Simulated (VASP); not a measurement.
# NbC (Niobocarbide) (Fm-3m) in VASP: single point with PBE

Aim: the single point of NbC (Niobocarbide) with PBE.

All numbers are computed with VASP 6.6.1; they aren't measurements. Logs are shortened: lines on timing, memory, paths and dates and some standing lists are left out, and cuts for length are marked.

## 1. The crystal as given

Symmetry: Fm-3m, No. 225, cubic system. The conventional cell has a = 4.469 Å, b = 4.469 Å, c = 4.469 Å, α = 90.00°, β = 90.00°, γ = 90.00°. Around Nb (site symmetry m-3m) lie 6 C at 2.23 Å. Around C (site symmetry m-3m) lie 6 Nb at 2.23 Å.

## 2. Single point, PBE, non-collinear spin, zero start, spin-orbit coupling

INCAR

```
SYSTEM = NbC
PREC = Accurate ; ENCUT = 520
EDIFF = 1E-7 ; ISMEAR = -1
SIGMA = 0.05 ; LREAL = .False.
LASPH = .True. ; NELM = 150
ALGO = Normal ; ISIF = 2
LWAVE = .False. ; LCHARG = .True.
LNONCOLLINEAR = .True. ; MAGMOM = 0 0 0 0 0 0
LORBIT = 11 ; LSORBIT = .True.
GGA_COMPAT = .False. ; LORBMOM = .True.
LMAXMIX = 4 ; GGA = PE
LVHAR = .True. ; NBANDS = 29
```

KPOINTS

```
Automatic mesh
0
Gamma
  8 8 8
  0 0 0
```

POSCAR

```
NbC
1.0
    0.0000000000      2.2345500000      2.2345500000
    2.2345500000      0.0000000000      2.2345500000
    2.2345500000      2.2345500000      0.0000000000
Nb C
1 1
Direct
    0.0000000000      0.0000000000      0.0000000000
    0.5000000000      0.5000000000      0.5000000000
```

Potentials or basis: VASP PAW PBE potentials, release 64 (Nb_sv, C).

Started as:

```sh
cat potpaw_PBE.64/Nb_sv/POTCAR potpaw_PBE.64/C/POTCAR > POTCAR
mpirun -np 1 vasp_ncl > vasp.out
```

OUTCAR:

```text
SYSTEM = NbC
   PREC = Accurate
   ENCUT = 520
   EDIFF = 1E-7
   ISMEAR = -1
   LREAL = .False.
   LASPH = .True.
   NELM = 150
   ISIF = 2
   LNONCOLLINEAR = .True.
   LORBIT = 11
   LSORBIT = .True.
   GGA = PE

 ion  position               nearest neighbor table
   1  0.000  0.000  0.000-   2 2.23   2 2.23   2 2.23   2 2.23   2 2.23   2 2.23
   2  0.500  0.500  0.500-   1 2.23   1 2.23   1 2.23   1 2.23   1 2.23   1 2.23

  LATTYP: Found a face centered cubic cell.
 ALAT       =     4.4691000000

  Lattice vectors:

 A1 = (   0.0000000000,   2.2345500000,   2.2345500000)
 A2 = (   2.2345500000,   0.0000000000,   2.2345500000)
 A3 = (   2.2345500000,   2.2345500000,   0.0000000000)

Analysis of symmetry for initial positions (statically):
=====================================================================
 Subroutine PRICEL returns:
 Original cell was already a primitive cell.

 Routine SETGRP: Setting up the symmetry group for a
 face centered cubic supercell.

 Subroutine GETGRP returns: Found 48 space group operations
 (whereof 48 operations were pure point group operations)
 out of a pool of 48 trial point group operations.

The static configuration has the point symmetry O_h .

Analysis of symmetry for dynamics (positions and initial velocities):
=====================================================================
 Subroutine PRICEL returns:
 Original cell was already a primitive cell.

 Routine SETGRP: Setting up the symmetry group for a
 face centered cubic supercell.

 Subroutine GETGRP returns: Found 48 space group operations
 (whereof 48 operations were pure point group operations)
 out of a pool of 48 trial point group operations.

The dynamic configuration has the point symmetry O_h .

Analysis of structural, dynamic, and magnetic symmetry:
=====================================================================
 Subroutine PRICEL returns:
 Original cell was already a primitive cell.

 Routine SETGRP: Setting up the symmetry group for a
 face centered cubic supercell.

 Subroutine GETGRP returns: Found 48 space group operations
 (whereof 48 operations were pure point group operations)
 out of a pool of 48 trial point group operations.

The overall configuration has the point symmetry O_h .

 Subroutine INISYM returns: Found 48 space group operations
 (whereof 48 operations are pure point group operations),
 and found     1 'primitive' translations

----------------------------------------------------------------------------------------

                                     Primitive cell

  volume of cell :      22.3152

  direct lattice vectors                    reciprocal lattice vectors
     0.000000000  2.234550000  2.234550000    -0.223758699  0.223758699  0.223758699
     2.234550000  0.000000000  2.234550000     0.223758699 -0.223758699  0.223758699
     2.234550000  2.234550000  0.000000000     0.223758699  0.223758699 -0.223758699

  length of vectors
     3.160130916  3.160130916  3.160130916     0.387561435  0.387561435  0.387561435

  position of ions in fractional coordinates (direct lattice)
     0.000000000  0.000000000  0.000000000
     0.500000000  0.500000000  0.500000000

  ion indices of the primitive-cell ions
   primitive index   ion index
                 1           1
                 2           2

----------------------------------------------------------------------------------------

 KPOINTS: Automatic mesh

Automatic generation of k-mesh.
 Grid dimensions read from file:
 generate k-points for:    8    8    8

 Generating k-lattice:

  Cartesian coordinates                     Fractional coordinates (reciprocal lattice)
    -0.027969837  0.027969837  0.027969837     0.125000000  0.000000000  0.000000000
     0.027969837 -0.027969837  0.027969837     0.000000000  0.125000000  0.000000000
     0.027969837  0.027969837 -0.027969837     0.000000000  0.000000000  0.125000000

  Length of vectors
     0.048445179  0.048445179  0.048445179

  Shift w.r.t. Gamma in fractional coordinates (k-lattice)
     0.000000000  0.000000000  0.000000000

 Subroutine IBZKPT returns following result:
 ===========================================

 Found     29 irreducible k-points:

 Following reciprocal coordinates:
            Coordinates               Weight
  0.000000  0.000000  0.000000      1.000000
  0.125000  0.000000  0.000000      8.000000
  0.250000  0.000000  0.000000      8.000000
  0.375000  0.000000  0.000000      8.000000
  0.500000  0.000000  0.000000      4.000000
  0.125000  0.125000  0.000000      6.000000
[... 16 lines left out ...]
  0.500000  0.250000  0.125000     48.000000
 -0.375000  0.250000  0.125000     24.000000
 [... further k-points ...]
   k-points           NKPTS =     29   k-points in BZ     NKDIM =     29   number of bands    NBANDS=     29
[... 29 lines left out ...]
   NUPDOWN=      -1.0000    fix difference up-down
   EMIN   =  10.00;   EMAX   =-10.00  energy-range for DOS
   EFERMI =   0.00;   METHOD = LEGACY
   ISMEAR =    -1;   SIGMA  =   0.05  broadening in eV -4-tet -1-fermi 0-gaus
   EFERMI_NEDOS =   21; number of points for ismear=-14 and -15
   IALGO  =     38    algorithm
   IMIX   =      4    mixing-type and parameters
     AMIX     =   0.40;   BMIX     =  1.00
     AMIX_MAG =   1.60;   BMIX_MAG =  1.00
  volume/ion in A,a.u.               =      11.16        75.30
  Fermi-wavevector in a.u.,A,eV,Ry     =   1.495172  2.825465 30.416346  2.235538
  Thomas-Fermi vector in A             =   2.607351
   LORBIT       =     11    0 simple, 1 ext, 2 COOP (PROOUT), +10 PAW based schemes
   GGA     = PE    functional components
   LHFCALC =     F    Hartree Fock is set to
   AEXX    =    0.0000 exact exchange contribution
   IVDW    =     0    specifies the selected vdW correction
   LEPSILON=     F    determine dielectric tensor
   LRPA    =     F    only Hartree local field effects (RPA)
  energy-cutoff  :      520.00
  volume of cell :       22.32
 maximum number of plane-waves:      1240
   NGX = 11   NGY = 11   NGZ = 11

 number of electron      17.0000000 magnetization       0.0000000      0.0000000      0.0000000

 number of electron      16.9999999 magnetization       0.0000000     -0.0000000     -0.0000000

 number of electron      16.9999999 magnetization      -0.0000000      0.0000000      0.0000000

 Free energy of the ion-electron system (eV)
  ---------------------------------------------------
  ext. energy  EPLUGINS =         0.00000000
  ---------------------------------------------------
  free energy    TOTEN  =       -20.62209711 eV

  energy without entropy =      -20.61550947  energy(sigma->0) =      -20.61880329

 E-fermi :  12.7134     XC(G=0): -13.0894

 val. band max:       12.4611030893   @ k =   0.3750   0.1250   0.0000
 cond. band min:      12.7550455621   @ k =  -0.2500   0.1250   0.0000
 fundamental gap:      0.2939424729
 Fermi energy:        12.7134310720

 k-point     1 :       0.0000    0.0000    0.0000
  band No.  band energies     occupation
      1     -43.1849      1.00000
      2     -43.1849      1.00000
      3     -20.3004      1.00000
      4     -20.3004      1.00000
      5     -18.2038      1.00000
      6     -18.2038      1.00000
[... 757 lines left out ...]
     28      21.9805      0.00000
     29      25.8692      0.00000

 [... further k-points ...]

------------------------ aborting loop because EDIFF is reached ----------------------------------------

  FORCE on cell =-STRESS in cart. coord.  units (eV):
  Direction    XX          YY          ZZ          XY          YZ          ZX
  --------------------------------------------------------------------------------------
  -------------------------------------------------------------------------------------
  Total        0.3973633      0.3973633      0.3973633      0.0000000      0.0000000     -0.0000000
  in kB       28.5297591     28.5297591     28.5297591      0.0000000      0.0000000     -0.0000000
  external PRESSURE =      28.5297591 kB  Pullay stress =       0.0000000 kB

 VOLUME and BASIS-vectors are now :
 -----------------------------------------------------------------------------
  energy-cutoff  :      520.00
  volume of cell :       22.32
      direct lattice vectors                 reciprocal lattice vectors
     0.000000000  2.234550000  2.234550000    -0.223758699  0.223758699  0.223758699
     2.234550000  0.000000000  2.234550000     0.223758699 -0.223758699  0.223758699
     2.234550000  2.234550000  0.000000000     0.223758699  0.223758699 -0.223758699

 POSITION                                       TOTAL-FORCE (eV/Angst)
 -----------------------------------------------------------------------------------
      0.00000      0.00000      0.00000        -0.000000      0.000000     -0.000000
      2.23455      2.23455      2.23455         0.000000     -0.000000      0.000000
 -----------------------------------------------------------------------------------
    total drift:                                0.000000     -0.000000     -0.000000

  FREE ENERGIE OF THE ION-ELECTRON SYSTEM (eV)
  ---------------------------------------------------
  free  energy   TOTEN  =       -20.6220971055 eV

  energy  without entropy=      -20.6155094709  energy(sigma->0) =      -20.61880329

 orbital moment (x)

 # of ion     p       d       tot
 ----------------------------------------
  1         0.000  -0.000  -0.000
  2         0.000   0.000   0.000
 ----------------------------------------
            0.000  -0.000  -0.000

 orbital moment (y)

 # of ion     p       d       tot
 ----------------------------------------
  1         0.000   0.000   0.000
  2         0.000   0.000   0.000
 ----------------------------------------
            0.000   0.000   0.000

 orbital moment (z)

 # of ion     p       d       tot
 ----------------------------------------
  1         0.000   0.000   0.000
  2         0.000   0.000   0.000
 ----------------------------------------
            0.000   0.000   0.000

 Spin-Orbit-Coupling matrix elements

 Ion:    1  E_soc:     -0.1645428
 l=   1
     0.0000000    -0.0258887    -0.0258887
    -0.0258887     0.0000000    -0.0258887
    -0.0258887    -0.0258887     0.0000000
 l=   2
     0.0000000    -0.0003301     0.0000000    -0.0003301    -0.0012050
    -0.0003301     0.0000000    -0.0009038    -0.0003301    -0.0003013
     0.0000000    -0.0009038     0.0000000    -0.0009038     0.0000000
    -0.0003301    -0.0003301    -0.0009038     0.0000000    -0.0003013
    -0.0012050    -0.0003013     0.0000000    -0.0003013     0.0000000
 l=   3
     0.0000000     0.0000000     0.0000000     0.0000000     0.0000000     0.0000000     0.0000000
     0.0000000     0.0000000     0.0000000     0.0000000     0.0000000     0.0000000     0.0000000
     0.0000000     0.0000000     0.0000000     0.0000000     0.0000000     0.0000000     0.0000000
     0.0000000     0.0000000     0.0000000     0.0000000     0.0000000     0.0000000     0.0000000
     0.0000000     0.0000000     0.0000000     0.0000000     0.0000000     0.0000000     0.0000000
     0.0000000     0.0000000     0.0000000     0.0000000     0.0000000     0.0000000     0.0000000
     0.0000000     0.0000000     0.0000000     0.0000000     0.0000000     0.0000000     0.0000000

 Ion:    2  E_soc:     -0.0000801
 l=   1
     0.0000000    -0.0000134    -0.0000134
    -0.0000134     0.0000000    -0.0000134
    -0.0000134    -0.0000134     0.0000000
 l=   2
     0.0000000     0.0000000     0.0000000     0.0000000     0.0000000
     0.0000000     0.0000000     0.0000000     0.0000000     0.0000000
     0.0000000     0.0000000     0.0000000     0.0000000     0.0000000
     0.0000000     0.0000000     0.0000000     0.0000000     0.0000000
     0.0000000     0.0000000     0.0000000     0.0000000     0.0000000
 l=   3
     0.0000000     0.0000000     0.0000000     0.0000000     0.0000000     0.0000000     0.0000000
     0.0000000     0.0000000     0.0000000     0.0000000     0.0000000     0.0000000     0.0000000
     0.0000000     0.0000000     0.0000000     0.0000000     0.0000000     0.0000000     0.0000000
     0.0000000     0.0000000     0.0000000     0.0000000     0.0000000     0.0000000     0.0000000
     0.0000000     0.0000000     0.0000000     0.0000000     0.0000000     0.0000000     0.0000000
     0.0000000     0.0000000     0.0000000     0.0000000     0.0000000     0.0000000     0.0000000
     0.0000000     0.0000000     0.0000000     0.0000000     0.0000000     0.0000000     0.0000000

 total charge

# of ion       s       p       d       tot
------------------------------------------
    1        2.167   6.084   2.389  10.641
    2        0.881   1.536   0.000   2.417
--------------------------------------------------
tot          3.048   7.621   2.389  13.058

 magnetization (x)

# of ion       s       p       d       tot
------------------------------------------
    1       -0.000   0.000  -0.000  -0.000
    2       -0.000   0.000   0.000  -0.000
--------------------------------------------------
tot         -0.000   0.000  -0.000  -0.000

 magnetization (y)

# of ion       s       p       d       tot
------------------------------------------
    1        0.000   0.000  -0.000   0.000
    2       -0.000   0.000   0.000  -0.000
--------------------------------------------------
tot         -0.000   0.000  -0.000  -0.000

 magnetization (z)

# of ion       s       p       d       tot
------------------------------------------
    1       -0.000   0.000  -0.000  -0.000
    2        0.000   0.000   0.000   0.000
--------------------------------------------------
tot         -0.000   0.000  -0.000   0.000
```

It took 41 s on 1 thread of AMD EPYC 7R13 (Zen 3), shared host; peak memory 0.18 GiB.

Results:

| Item | Value |
| --- | --- |
| Free energy | -20.6221 eV |
| Pressure | 2.9 GPa |
| Net moment | 0.00 μB per cell |
| Valence electrons inside the program's atomic spheres | Nb 10.64; C 2.42 |

Moments on the atoms (μB; x, y, z):
```
Nb  0.00 0.00 0.00
C   0.00 0.00 0.00
```
